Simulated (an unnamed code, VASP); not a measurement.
# AlP: VASP beside the unnamed code

Aim: how closely do two programs agree when they are given the same cell, functional and k mesh?

Method: plane waves, with VASP 6.6.1 beside it; single point at PBEsol, in the unnamed code.

### 1. The structure

The structure is cubic, space group F-43m (No. 216). Conventional cell: a = 5.473 Å, b = 5.473 Å, c = 5.473 Å, α = 90.00°, β = 90.00°, γ = 90.00°. Nearest to P lie 4 Al at 2.37 Å. Al has 4 P at 2.37 Å nearest. Farther neighbours are not listed.

### 2. The unnamed code: single point, PBEsol

The unnamed code runs on its default PAW (the set named soft_2) files.

With cell and atoms fixed, the geometry can't cause a difference; cores, projectors, grids and the points listed under the comparison can.

input.yaml

```yaml
crystal:
  lattice:
    - [0.0, 2.736483713, 2.736483713]
    - [2.736483713, 0.0, 2.736483713]
    - [2.736483713, 2.736483713, 0.0]
  atoms:
    - { symbol: P, position: [0.25, 0.25, 0.25] }
    - { symbol: Al, position: [0.0, 0.0, 0.0] }
hamiltonian:
  xc: pbesol
  pseudopotentials: { kind: paw }
kpoints:
  mp_grid: { grid: [10, 10, 10] }
scf:
  occupations: { method: gaussian, width: 0.05 }
  n_extra_bands: 4
output:
  forces: true
  stress: true
  eigenvalues: true
```

Started as:

```bash
> dft run input.yaml --threads 2 --pin off --max-ram 4608MiB --backend cpu --events-out ev --progress --plain --runs-dir out
```

Numbers of over 12 decimals in the logs are rounded to 6 here.

The program printed:

```text
scf.n_extra_bands = 4 over 4 filled bands (N_el = 8.0): the run solves 8 bands
Engine: dft, aarch64-unknown-linux-gnu
Pseudopotentials: kind: paw
Pseudopotential: P, paw, valence charge 5, recommended cutoff 420 eV (normal), P.paw
Pseudopotential: Al, paw, valence charge 3, recommended cutoff 420 eV (normal), Al.paw
Functional definition: PBEsol
  exchange = pbesol_x
  correlation = pbesol_c
Crystal: 2 atoms, lattice volume = 40.983 Å³
Basis set: ecut = 420 eV, 821 PW (Γ), exchange–correlation on 54×54×54 points (8 copies of the dense FFT grid, shifted against one another)
Bands: 8, of which v1, the nominal top of the filled ones, is band 4 counted from 1 (3 counted from 0)
Symmetry: 24 space group operations
Space group: F-43m (ITA 216), of the structure as read, at distance tolerance 3.4e-5 Å
k-points: 47 of 1000 (time reversal used)
Non-local potential: P, projectors of the file, l = 0: 2, l = 1: 2, l = 2: 2
Non-local potential: Al, projectors of the file, l = 0: 2, l = 1: 2, l = 2: 1
PAW form: soft (Blöchl's): semilocal exchange-correlation on the pseudo side does not see the compensation charge
PAW frozen core: P, regenerated for the run's functional, and the local potential with it (the file was generated under x = pbe(κ = 0.804, μ = 0.219515), c = pbe(β = 0.066725))
PAW frozen core: Al, regenerated for the run's functional, and the local potential with it (the file was generated under x = pbe(κ = 0.804, μ = 0.219515), c = pbe(β = 0.066725))
PAW one-centre angular grid: P, 110 points (default); XC on 64 Gauss nodes
PAW one-centre angular grid: Al, 110 points (default); XC on 64 Gauss nodes
Initial density: superposition of atomic densities (neutral atoms: chi_scale 0, normalization atom), corrected by the library's trained network
Initial wavefunctions: pseudopotential atomic-orbital guess
Functional: x = pbesol(κ = 0.804, μ = 0.123457), c = pbesol(β = 0.046)
SCF iter   1: F=—  HF=-1265.737998 eV  |F-HF|=—  |Δ(HF+E_count)|=         —  Δρ=3.63e-3  dr2=9.64e-3  ethr=1.77e-3  ⟨swp⟩=6.2  Hψ=3524  notcnv=0
preconditioner: auto → none  [insulator: Δε(μ)=1.397 eV  Ē_g=9.856 eV  σ=0.050 eV  W_gap=1.00  n_scr=8 (ndim 8)  ℏωp=16.4 eV  f_vac=0.000  D(μ)=0.00/eV (n_scr^D=0)  ε∞_Penn≈3.8]
SCF iter   2: F=—  HF=-1265.735390 eV  |F-HF|=—  |Δ(HF+E_count)|=   2.61e-3  Δρ=1.05e-3  dr2=4.62e-4  ethr=1.20e-4  ⟨swp⟩=2.7  Hψ=1005  notcnv=0
SCF iter   3: F=—  HF=-1265.735397 eV  |F-HF|=—  |Δ(HF+E_count)|=   6.98e-6  Δρ=3.98e-4  dr2=6.31e-5  ethr=5.78e-6  ⟨swp⟩=1.9  Hψ=472  notcnv=0
SCF iter   4: F=—  HF=-1265.735399 eV  |F-HF|=—  |Δ(HF+E_count)|=   1.52e-6  Δρ=5.72e-5  dr2=7.75e-7  ethr=7.89e-7  ⟨swp⟩=2.1  Hψ=549  notcnv=0
iter 5 did not close the SCF: its close was put off for the readings that it lacked (scf_convergence_deferred on its scf_iter line)
SCF iter   5: F=-1265.735399 eV  HF=-1265.735399 eV  |F-HF|=1.70e-10  |Δ(HF+E_count)|=   4.62e-7  Δρ=2.80e-6  dr2=4.50e-9  ethr=9.69e-9  ⟨swp⟩=2.5  Hψ=559  notcnv=0
SCF iter   6: F=-1265.735399 eV  HF=-1265.735399 eV  |F-HF|=3.68e-11  |Δ(HF+E_count)|=   2.09e-9  Δρ=5.62e-7  dr2=1.30e-10  ethr=5.63e-11  ⟨swp⟩=3.6  Hψ=2140  notcnv=0
SCF 1 converged in 6 iterations: F = -1265.735399 eV  dr2 = 1.30e-10
  greatest PAW one-centre occupation: 0.778 electrons in one spin orbital (limit 2), on the P atom at site 0 (counted from 0), in its partial waves of l = 0
SCF converged after 6 iterations
Free energy (F): -1265.735399 eV
Harris-Foulkes:  -1265.735399 eV  (|F-HF|=3.68e-11)
Internal energy: -1265.735399 eV  (E = F + TS)
E sigma→0 (E₀):  -1265.735399 eV
Fermi energy:    5.650895 eV
--- Per-component energies (eV) ---
  E_band       = 3.821038
  E_kinetic    = 93.449065
  E_local      = -82.573948  (includes V_loc(G=0)·N_el)
  E_nonlocal   = 44.845861
  E_hartree    = 24.715030
  E_xc         = -100.455054
  E_vxc        = -89.904443  (∫ρ·V_xc dr)
  E_paw        = -1009.061652  (= ΣΔE_a)
  E_vpaw       = -11.425472  (= ΣTr[D̂ρ^β])
  E_aug_tail   = 0.000001  (compensation charges beyond the density's cutoff)
  E_ewald      = -236.719938
  E_core_change = 0.065235  (= ΣΔE_core)
  E_smearing   = -0.000000  (= −TS)
  E_closure    = 0.000000  (closes the sum)
  Σ components = -1265.735399   (vs F -1265.735399, Δ=0.00e0)
--- Forces (eV/Å), atoms counted from 1 ---
  atom   1  P     -0.00000000     0.00000000    -0.00000000
  atom   2  Al     0.00000000    -0.00000000     0.00000000
  max |Σ_I F_I| component: 1.85e-17 eV/Å
--- Stress (GPa, compression-positive) ---
       -0.120720       0.000000      -0.000000
        0.000000      -0.120720       0.000000
       -0.000000       0.000000      -0.120720
  P = ⅓ Tr σ = -0.1207 GPa (-1.207 kbar)
--- Band table (eV; the first three rows and the last of 47) ---
  k-point 0: bands = ["-6.5580", "4.9231", "4.9231", "4.9231", "8.0607", "9.4179", "9.4179", "9.4179"]
  k-point 1: bands = ["-6.4474", "4.0529", "4.8240", "4.8240", "8.4812", "9.6102", "9.6102", "9.6653"]
  k-point 2: bands = ["-6.1277", "2.5063", "4.5999", "4.5999", "8.3228", "9.9433", "9.9433", "10.9638"]
  k-point 46: bands = ["-4.1737", "-0.0457", "1.8346", "2.1436", "8.6671", "9.7950", "11.7522", "12.0202"]
```

Elapsed: 1.9 s, on 2 threads of Arm Neoverse N1, shared host; peak memory 0.29 GiB.

The run ends at a pressure of -0.12 GPa.

### 3. VASP: single point, PBEsol

The same cell, functional, mesh and smearing now go to VASP, with its own data sets and cutoff.

Lines of VASP's logs that name or quote its potential files are left out.

INCAR

```
SYSTEM = AlP
PREC = Accurate
ENCUT = 400
EDIFF = 1E-05
NELM = 100
ISMEAR = 0
SIGMA = 0.05
LREAL = .FALSE.
ALGO = Normal
GGA = PS
NBANDS = 10
LORBIT = 11
LWAVE = .FALSE.
LCHARG = .FALSE.
KPAR = 8
```

POSCAR

```
AlP
1.0
    0.0000000000      2.7364837130      2.7364837130
    2.7364837130      0.0000000000      2.7364837130
    2.7364837130      2.7364837130      0.0000000000
P Al
1 1
Direct
    0.2500000000      0.2500000000      0.2500000000
    0.0000000000      0.0000000000      0.0000000000
```

KPOINTS

```
Automatic mesh
0
Gamma
10 10 10
0 0 0
```

Potentials, in the order of the species: P and Al (PBE family, release 64).

Started as:

```bash
> mpirun -np 8 vasp_std
```

The program printed:

```text
[banner, memory and clock lines left out]
running    8 mpi-ranks, on    1 nodes
 distrk:  each k-point on    1 cores,    8 groups
 distr:  one band on    1 cores,    1 groups

 POSCAR found type information on POSCAR P Al
 POSCAR found :  2 types and       2 ions
|                                                                             |
|           W    W    AA    RRRRR   N    N  II  N    N   GGGG   !!!           |
|           W    W   A  A   R    R  NN   N  II  NN   N  G    G  !!!           |
|           W    W  A    A  R    R  N N  N  II  N N  N  G       !!!           |
|           W WW W  AAAAAA  RRRRR   N  N N  II  N  N N  G  GGG   !            |
|           WW  WW  A    A  R   R   N   NN  II  N   NN  G    G                |
|           W    W  A    A  R    R  N    N  II  N    N   GGGG   !!!           |
|                                                                             |
|     For optimal performance we recommend to set                             |
|       NCORE = 2 up to number-of-cores-per-socket                            |
|     NCORE specifies how many cores store one orbital (NPAR=cpu/NCORE).      |
|     This setting can greatly improve the performance of VASP for DFT.       |
|     The default, NCORE=1 might be grossly inefficient on modern             |
|     multi-core architectures or massively parallel machines. Do your        |
|     Unfortunately you need to use the default for GW and RPA                |
|     calculations (for HF NCORE is supported but not extensively tested      |
|     yet).                                                                   |
|                                                                             |

|                                                                             |
|               ----> ADVICE to this user running VASP <----                  |
|                                                                             |
|     You enforced a specific xc type in the INCAR file but a different       |
|     [... a line on the potential file left out ...]
|     I HOPE YOU KNOW WHAT YOU ARE DOING!                                     |
|                                                                             |

 LDA part: xc-table for (Slater+PW92), standard interpolation
 POSCAR, INCAR and KPOINTS ok, starting setup
 FFT: planning ... GRIDC
 FFT: planning ... GRID_SOFT
 FFT: planning ... GRID
 WAVECAR not read
 entering main loop
       N       E                     dE             d eps       ncg     rms          rms(c)
DAV:   1     0.755007305917E+01    0.75501E+01   -0.26717E+03   956   0.480E+02
DAV:   2    -0.106802039430E+02   -0.18230E+02   -0.17475E+02  1212   0.839E+01
DAV:   3    -0.113555680497E+02   -0.67536E+00   -0.67435E+00  1198   0.161E+01
DAV:   4    -0.113605124340E+02   -0.49444E-02   -0.49440E-02  1138   0.165E+00
DAV:   5    -0.113605875122E+02   -0.75078E-04   -0.75078E-04  1172   0.187E-01    0.435E+00
DAV:   6    -0.110512596198E+02    0.30933E+00   -0.60567E-01  1054   0.307E+00    0.268E+00
DAV:   7    -0.109982404628E+02    0.53019E-01   -0.21028E-01  1152   0.195E+00    0.128E+00
DAV:   8    -0.109956843280E+02    0.25561E-02   -0.14204E-02  1044   0.601E-01    0.173E-01
DAV:   9    -0.109955894459E+02    0.94882E-04   -0.79956E-04  1046   0.158E-01    0.667E-02
DAV:  10    -0.109956435295E+02   -0.54084E-04   -0.78701E-05  1044   0.506E-02    0.887E-03
DAV:  11    -0.109956460241E+02   -0.24946E-05   -0.65994E-06   678   0.145E-02
   1 F= -.10995646E+02 E0= -.10995646E+02  d E =-.492491E-13
```

From OUTCAR (step 3):

```text
ion  position               nearest neighbor table
   1  0.250  0.250  0.250-   2 2.37   2 2.37   2 2.37   2 2.37
   2  0.000  0.000  0.000-   1 2.37   1 2.37   1 2.37   1 2.37

  LATTYP: Found a face centered cubic cell.
 ALAT       =     5.4729674260

 Subroutine GETGRP returns: Found 24 space group operations
 (whereof 24 operations were pure point group operations)

The static configuration has the point symmetry T_d .

 Found     47 irreducible k-points:

   k-points           NKPTS =     47   k-points in BZ     NKDIM =     47   number of bands    NBANDS=     10

   dimension x,y,z NGX =    28 NGY =   28 NGZ =   28
   dimension x,y,z NGXF=    56 NGYF=   56 NGZF=   56

   ENCUT  =  400.0 eV  29.40 Ry    5.42 a.u.   6.31  6.31  6.31*2*pi/ulx,y,z

   NELECT =       8.0000    total number of electrons

 k-points in reciprocal lattice and weights: Automatic mesh
   0.00000000  0.00000000  0.00000000       0.001
   0.10000000  0.00000000  0.00000000       0.008
   0.20000000  0.00000000  0.00000000       0.008
   0.30000000  0.00000000  0.00000000       0.008
   0.40000000  0.00000000  0.00000000       0.008
   0.50000000  0.00000000  0.00000000       0.004
   0.10000000  0.10000000  0.00000000       0.006
   0.20000000  0.10000000  0.00000000       0.024
   0.30000000  0.10000000  0.00000000       0.024
[...]
-0.30000000  0.40000000  0.20000000       0.024
  -0.30000000  0.50000000  0.20000000       0.012

 average (electrostatic) potential at core
       1 -82.5903       2 -74.8522

 E-fermi :   4.6999

 k-point     1 :       0.0000    0.0000    0.0000
  band No.  band energies     occupation
      1      -7.0173      2.00000
      2       4.4694      2.00000
      3       4.4694      2.00000
      4       4.4694      2.00000
      5       7.6129      0.00000
      6       8.9726      0.00000
      7       8.9726      0.00000
      8       8.9726      0.00000
      9      13.2655      0.00000
    ...

 k-point     2 :       0.1000    0.0000    0.0000
  band No.  band energies     occupation
      1      -6.9066      2.00000
      2       3.5987      2.00000
      3       4.3701      2.00000
      4       4.3701      2.00000
      5       8.0330      0.00000
      6       9.1656      0.00000
      7       9.1656      0.00000
      8       9.2199      0.00000
      9      12.8871      0.00000
    ...

 k-point     3 :       0.2000    0.0000    0.0000
  band No.  band energies     occupation
      1      -6.5865      2.00000
      2       2.0509      2.00000
      3       4.1456      2.00000
      4       4.1456      2.00000
      5       7.8741      0.00000
      6       9.4999      0.00000
      7       9.4999      0.00000
      8      10.5179      0.00000
      9      12.5657      0.00000
    ...

  Total       -0.0182281     -0.0182281     -0.0182281      0.0000000      0.0000000      0.0000000
  in kB       -0.7125968     -0.7125968     -0.7125968      0.0000000      0.0000000      0.0000000
  external PRESSURE =      -0.7125968 kB  Pullay stress =       0.0000000 kB

  energy-cutoff  :      400.00
  volume of cell :       40.98
      direct lattice vectors                 reciprocal lattice vectors
     0.000000000  2.736483713  2.736483713    -0.182716235  0.182716235  0.182716235
     2.736483713  0.000000000  2.736483713     0.182716235 -0.182716235  0.182716235
     2.736483713  2.736483713  0.000000000     0.182716235  0.182716235 -0.182716235

 POSITION                                       TOTAL-FORCE (eV/Angst)
 -----------------------------------------------------------------------------------
      1.36824      1.36824      1.36824        -0.000000     -0.000000     -0.000000
      0.00000      0.00000      0.00000         0.000000      0.000000      0.000000
 -----------------------------------------------------------------------------------
    total drift:                               -0.000000     -0.000000     -0.000000

  FREE ENERGIE OF THE ION-ELECTRON SYSTEM (eV)
  ---------------------------------------------------
  free  energy   TOTEN  =       -10.9956460241 eV

  energy  without entropy=      -10.9956460241  energy(sigma->0) =      -10.99564602

 total charge
# of ion       s       p       d       tot
------------------------------------------
    1        1.009   1.579   0.000   2.588
    2        0.395   0.383   0.000   0.777
--------------------------------------------------
tot          1.403   1.962   0.000   3.365

[... 3 further parts left out ...]
```

The run ends at a pressure of -0.07 GPa.

### 4. Side by side

Known differences besides the PAW data sets themselves: the cutoff is 420 eV in the unnamed code and 400 eV in VASP; the unnamed code makes its cores anew for this functional, VASP keeps those of its PBE data sets; VASP leaves aspherical gradient terms in its spheres out (LASPH is not set), the unnamed code keeps them. Total energies have different zeros and are not compared.

Both answers:

| quantity | unnamed code | VASP | difference |
| --- | --- | --- | --- |
| pressure (GPa) | -0.12 | -0.07 | -0.05 |
| gap on the k mesh (eV) | 1.456 | 1.453 | +0.003 |

The unnamed code's pressure holds a Pulay correction of 0.03 GPa; VASP's holds none.

### 5. Looking for the cause

An all-electron run, which needs no data sets, serves as referee.

| run | difference in gap on the k mesh (eV) |
| --- | --- |
| as above | 0.0026 |
| unnamed code's all-electron LAPW method | 0.0027 |

The further unnamed-code run took 10 s on 2 threads of Arm Neoverse N1, shared host.

### 6. What came out

```json
{
 "difference in gap on the k mesh (single point, PBEsol)": "0.0026 eV"
}
```

**Reading.** The difference in gap on the k mesh is 0.0026 eV (single point, PBEsol), within the 0.08 eV picked in this series as the mark of a large difference. For single point, PBEsol: no further run halves the difference in gap on the k mesh; only the unnamed code's side was varied. The all-electron run, which needs no data set, lies 0.0027 eV from VASP and 1.0e-4 eV from the unnamed code's PAW result, so it sides with the unnamed code. How closely two codes agree says nothing of how well the functional describes the real material.

[Lines on the potential files, build, host, timing and source positions are cut from VASP's logs without a mark.]

[Logs are printed without paths, hosts, clocks, repeated set-up lines and the standing remarks that a program may print on its own settings, such as how far it seeks lower states.]

[Hosts, paths, dates, database ids (printed as entryN), source tags and the programs' standing remarks are cut or masked in the printed files.]
